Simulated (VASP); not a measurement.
A run of VASP 6.6.1 is set up as follows.

INCAR

```
SYSTEM = GeCN2
  PREC = Accurate
  ENCUT = 520
  EDIFF = 1E-6
  ISMEAR = 0
  SIGMA = 0.05
  LREAL = .FALSE.
  LASPH = .TRUE.
  NELM = 100
  ALGO = Fast
  ISIF = 2
  LWAVE = .FALSE.
  LCHARG = .TRUE.
  GGA = PE
  IVDW = 12
  LELF = .TRUE.
  LVHAR = .TRUE.
  NBANDS = 22
```

The input KPOINTS:

```
Automatic mesh
0
G
  9 9 9
  0 0 0
```

File POSCAR:

```
GeCN2
1.0
    1.7937903697      1.0356453528      4.9219572124
   -1.7937903697      1.0356453528      4.9219572124
    0.0000000000     -2.0712907057      4.9219572124
Ge C N
1 1 2
Direct
    0.0000000000      0.0000000000      0.0000000000
    0.5000000000      0.5000000000      0.5000000000
    0.3974542971      0.3974542971      0.4940124477
    0.5839044000      0.5839044000      0.5839044000
```

Potentials or basis: VASP PAW PBE potentials, release 64 (Ge_d, C, N).

Run with:

```console
$ cat potpaw_PBE.64/Ge_d/POTCAR potpaw_PBE.64/C/POTCAR potpaw_PBE.64/N/POTCAR > POTCAR
$ mpirun -np 1 vasp_std > vasp.out
```

**Question.** Predict the largest force.

**Answer.** 23.039 eV/Å.

**Question.** Estimate the pressure.

**Answer.** 25.0 GPa.

**Question.** What does it give for the band gap on the k mesh?

**Answer.** 1.45 eV, indirect (least direct gap 2.09 eV).

Forces on the atoms (eV/Å):
```
Ge    0.000  -0.002  -1.028
C     0.000   2.530  20.295
N     0.000  -3.125 -22.826
N     0.000   0.598   3.559
```

Caveat: the standard files for N, O and F lose accuracy on very short bonds; so large a pressure means that the cell lies far from this level's equilibrium, or that cutoff or potentials fall short; an odd mesh through Γ misses points on the zone boundary, where band edges often lie; forces of over 1 eV/Å show positions far from the minimum, so gaps and moduli don't describe the material at rest.

Timing: the PBE+D3(BJ) single point behind this (4 atoms in its input) took 5.6 min of wall time on one MPI rank of AMD EPYC 9R14 (Zen 4). The host was shared, so the time is rough.
